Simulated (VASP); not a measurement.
# TiAu (Pm-3m) in VASP: further runs, part 2 of 3

VASP 6.6.1. Earlier steps stand in the parts before.

## Step 4: Electric field gradients, r2SCAN (volume scaled by 0.9, PAW files)

The input, POSCAR:

```
TiAu
1.0
    3.1417024575      0.0000000000      0.0000000000
    0.0000000000      3.1417024575      0.0000000000
    0.0000000000      0.0000000000      3.1417024575
Ti Au
1 1
Direct
    0.5000000000      0.5000000000      0.5000000000
    0.0000000000      0.0000000000      0.0000000000
```

The input, INCAR.step1:

```
SYSTEM = TiAu
PREC     = Accurate       ! precision mode
ENCUT    = 520            ! plane-wave cutoff, eV
ISMEAR   = -1             ! smearing method
SIGMA    = 0.05           ! smearing width, eV
LREAL    = .FALSE.        ! projectors in reciprocal space
LASPH    = .TRUE.         ! aspherical terms in the spheres
NELM     = 100            ! most SCF steps
NBANDS   = 18             ! bands
GGA      = PE             ! functional
ALGO     = Normal         ! electronic algorithm
EDIFF    = 1E-4           ! SCF threshold, eV
LWAVE    = .TRUE.         ! write WAVECAR
LCHARG   = .FALSE.        ! write CHGCAR
```

The input, INCAR.step2:

```
SYSTEM = TiAu
PREC     = Accurate       ! precision mode
ENCUT    = 520            ! plane-wave cutoff, eV
EDIFF    = 1E-8           ! SCF threshold, eV
ISMEAR   = -1             ! smearing method
SIGMA    = 0.05           ! smearing width, eV
LREAL    = .FALSE.        ! projectors in reciprocal space
LASPH    = .TRUE.         ! aspherical terms in the spheres
NELM     = 100            ! most SCF steps
ALGO     = Normal         ! electronic algorithm
ISIF     = 2              ! what is computed and relaxed
LWAVE    = .FALSE.        ! write WAVECAR
LCHARG   = .FALSE.        ! write CHGCAR
METAGGA  = R2SCAN         ! meta-GGA
LMIXTAU  = .TRUE.       
LEFG     = .TRUE.       
NBANDS   = 18             ! bands
ISTART   = 1
```

The input, KPOINTS:

```
Automatic mesh
0
G
  11 11 11
  0 0 0
```

Potentials or basis: VASP PAW PBE potentials, release 64 (Ti_sv, Au).

On the command line:

```sh
$ cat potpaw_PBE.64/Ti_sv/POTCAR potpaw_PBE.64/Au/POTCAR > POTCAR
$ cp INCAR.step1 INCAR
$ mpirun -np 1 vasp_std > vasp.out
$ cp INCAR.step2 INCAR
$ mpirun -np 1 vasp_std > vasp.out
```

OUTCAR:

```text
SYSTEM = TiAu
   PREC = Accurate
   ENCUT = 520
   EDIFF = 1E-8
   ISMEAR = -1
   LREAL = .FALSE.
   LASPH = .TRUE.
   NELM = 100
   ISIF = 2
   METAGGA = R2SCAN
   ISTART = 1

 ion  position               nearest neighbor table
   1  0.500  0.500  0.500-   2 2.72   2 2.72   2 2.72   2 2.72   2 2.72   2 2.72   2 2.72   2 2.72

   2  0.000  0.000  0.000-   1 2.72   1 2.72   1 2.72   1 2.72   1 2.72   1 2.72   1 2.72   1 2.72

  LATTYP: Found a simple cubic cell.
 ALAT       =     3.1417024575

  Lattice vectors:

 A1 = (   3.1417024575,   0.0000000000,   0.0000000000)
 A2 = (   0.0000000000,   3.1417024575,   0.0000000000)
 A3 = (   0.0000000000,   0.0000000000,   3.1417024575)

Analysis of symmetry for initial positions (statically):
=====================================================================
 Subroutine PRICEL returns:
 Original cell was already a primitive cell.

 Routine SETGRP: Setting up the symmetry group for a
 simple cubic supercell.

 Subroutine GETGRP returns: Found 48 space group operations
 (whereof 48 operations were pure point group operations)
 out of a pool of 48 trial point group operations.

The static configuration has the point symmetry O_h .

Analysis of symmetry for dynamics (positions and initial velocities):
=====================================================================
 Subroutine PRICEL returns:
 Original cell was already a primitive cell.

 Routine SETGRP: Setting up the symmetry group for a
 simple cubic supercell.

 Subroutine GETGRP returns: Found 48 space group operations
 (whereof 48 operations were pure point group operations)
 out of a pool of 48 trial point group operations.

The dynamic configuration has the point symmetry O_h .

 Subroutine INISYM returns: Found 48 space group operations
 (whereof 48 operations are pure point group operations),
 and found     1 'primitive' translations

----------------------------------------------------------------------------------------

                                     Primitive cell

  volume of cell :      31.0095

  direct lattice vectors                    reciprocal lattice vectors
     3.141702458  0.000000000  0.000000000     0.318298761  0.000000000  0.000000000
     0.000000000  3.141702458  0.000000000     0.000000000  0.318298761  0.000000000
     0.000000000  0.000000000  3.141702458     0.000000000  0.000000000  0.318298761

  length of vectors
     3.141702458  3.141702458  3.141702458     0.318298761  0.318298761  0.318298761

  position of ions in fractional coordinates (direct lattice)
     0.500000000  0.500000000  0.500000000
     0.000000000  0.000000000  0.000000000

  ion indices of the primitive-cell ions
   primitive index   ion index
                 1           1
                 2           2

----------------------------------------------------------------------------------------

 KPOINTS: Automatic mesh

Automatic generation of k-mesh.
 Grid dimensions read from file:
[... 66 lines left out ...]
   LREAL  =      F    real-space projection
   EDIFFG = 0.1E-06   stopping-criterion for IOM
   NSW    =      0    number of steps for IOM
   IBRION =     -1    ionic relax: 0-MD 1-quasi-New 2-CG
   NFREE  =      0    steps in history (QN), initial steepest desc. (CG)
   ISIF   =      2    stress and relaxation
   ISYM   =      2    0-nonsym 1-usesym 2-fastsym
   POTIM  = 0.5000    time-step for ionic-motion
   TEBEG  =    0.0;   TEEND  =   0.0 temperature during run
   PSTRESS=    0.0 pullay stress
   NELECT =      23.0000    total number of electrons
   NUPDOWN=      -1.0000    fix difference up-down
   EMIN   =  10.00;   EMAX   =-10.00  energy-range for DOS
   EFERMI =   0.00;   METHOD = LEGACY
   ISMEAR =    -1;   SIGMA  =   0.05  broadening in eV -4-tet -1-fermi 0-gaus
   EFERMI_NEDOS =   21; number of points for ismear=-14 and -15
   IALGO  =     38    algorithm
   IMIX   =      4    mixing-type and parameters
     AMIX     =   0.40;   BMIX     =  1.00
     AMIX_MAG =   1.60;   BMIX_MAG =  1.00
  volume/ion in A,a.u.               =      15.50       104.63
  Fermi-wavevector in a.u.,A,eV,Ry     =   1.481901  2.800386 29.878792  2.196029
  Thomas-Fermi vector in A             =   2.595753
   LORBIT       =      0    0 simple, 1 ext, 2 COOP (PROOUT), +10 PAW based schemes
   METAGGA = R2SCAN    functional components
   LHFCALC =     F    Hartree Fock is set to
   AEXX    =    0.0000 exact exchange contribution
   IVDW    =     0    specifies the selected vdW correction
   LEPSILON=     F    determine dielectric tensor
   LRPA    =     F    only Hartree local field effects (RPA)
 non-spin polarized calculation
  energy-cutoff  :      520.00
  volume of cell :       31.01
 maximum number of plane-waves:       851
 NGX is ok and might be reduce to    24
   NGX = 11   NGY = 11   NGZ = 11

 number of electron      22.9999997 magnetization

 Free energy of the ion-electron system (eV)
  ---------------------------------------------------
  ext. energy  EPLUGINS =         0.00000000
  ---------------------------------------------------
  free energy    TOTEN  =       -64.04013371 eV

  energy without entropy =      -64.01183351  energy(sigma->0) =      -64.02598361

 E-fermi :  10.8618     XC(G=0): -13.7576

 val. band max:       10.8463715696   @ k =   0.2727   0.1818   0.0000
 cond. band min:      10.8621187703   @ k =   0.3636   0.2727   0.1818
 fundamental gap:      0.0157472007
 Fermi energy:        10.8618409367

 k-point     1 :       0.0000    0.0000    0.0000
  band No.  band energies     occupation
      1     -48.9171      2.00000
      2     -24.0486      2.00000
      3     -24.0486      2.00000
      4     -24.0486      2.00000
      5       0.9427      2.00000
      6       3.4270      2.00000
[... 481 lines left out ...]
      5       2.5175      2.00000
      6       3.9669      2.00000
[... 10 lines left out ...]
     17      20.4441      0.00000
     18      20.9704      0.00000

 [... further k-points ...]
[... 5 lines left out ...]
  --------------------------------------------------------------------------------------
  -------------------------------------------------------------------------------------
  Total        3.6507500      3.6507500      3.6507500      0.0000000      0.0000000     -0.0000000
  in kB      188.6242481    188.6242481    188.6242481      0.0000000      0.0000000     -0.0000000
  external PRESSURE =     188.6242481 kB  Pullay stress =       0.0000000 kB

 VOLUME and BASIS-vectors are now :
 -----------------------------------------------------------------------------
  energy-cutoff  :      520.00
  volume of cell :       31.01
      direct lattice vectors                 reciprocal lattice vectors
     3.141702458  0.000000000  0.000000000     0.318298761  0.000000000  0.000000000
     0.000000000  3.141702458  0.000000000     0.000000000  0.318298761  0.000000000
     0.000000000  0.000000000  3.141702458     0.000000000  0.000000000  0.318298761

 POSITION                                       TOTAL-FORCE (eV/Angst)
 -----------------------------------------------------------------------------------
      1.57085      1.57085      1.57085         0.000000      0.000000      0.000000
      0.00000      0.00000      0.00000         0.000000      0.000000      0.000000
 -----------------------------------------------------------------------------------
    total drift:                                0.000000      0.000000     -0.000000

  FREE ENERGIE OF THE ION-ELECTRON SYSTEM (eV)
  ---------------------------------------------------
  free  energy   TOTEN  =       -64.0401337102 eV

  energy  without entropy=      -64.0118335053  energy(sigma->0) =      -64.02598361

 Electric field gradients (V/A^2)
---------------------------------------------------------------------
 ion       V_xx      V_yy      V_zz      V_xy      V_xz      V_yz
---------------------------------------------------------------------
   1       0.000     0.000     0.000     0.000     0.000     0.000
   2      -0.000    -0.000     0.000     0.000    -0.000     0.000
---------------------------------------------------------------------

 Electric field gradients after diagonalization (V/A^2)
 (convention: |V_zz| > |V_xx| > |V_yy|)
----------------------------------------------------------------------
 ion       V_xx      V_yy      V_zz     asymmetry (V_yy - V_xx)/ V_zz
----------------------------------------------------------------------
   1       0.000    -0.000     0.000      -0.355
   2      -0.000     0.000    -0.000      -1.117
----------------------------------------------------------------------

           NMR quadrupolar parameters

 Cq : quadrupolar parameter    Cq=e*Q*V_zz/h
 eta: asymmetry parameters     (V_yy - V_xx)/ V_zz
 Q  : nuclear electric quadrupole moment in mb (millibarn)
----------------------------------------------------------------------
 ion       Cq(MHz)       eta       Q (mb)
----------------------------------------------------------------------
   1       0.000      -0.355       1.000
   2      -0.000      -1.117       1.000
----------------------------------------------------------------------
```

Run time: 50 s. Hardware: 1 thread of Intel Xeon 6975P-C (Granite Rapids), shared host; peak memory 0.16 GiB.

Results:

| Item | Value |
| --- | --- |
| Free energy | -64.0401 eV |
| Pressure | 18.9 GPa |
| Band gap on the k mesh | none (metal or under the smearing width) |

Levels at points of the mesh, in eV from the Fermi level:
| k point | band 9 | band 10 | band 11 | band 12 | band 13 | band 14 | band 15 | band 16 |
| --- | --- | --- | --- | --- | --- | --- | --- | --- |
| (0.00, 0.00, 0.00) | -5.04 | -5.04 | 0.35 | 0.35 | 2.35 | 2.35 | 2.35 | 7.46 |

Electric field gradients, principal values (V/Å²):
```csv
atom,Vxx,Vyy,Vzz
1 Ti,0.000,0.000,0.000
2 Au,0.000,0.000,0.000
```

Caveat: so large a pressure means that the cell lies far from this level's equilibrium, or that cutoff or potentials fall short; the potentials were made for another functional, which shifts forces and pressure.

(Continued in part 3 of 3.)
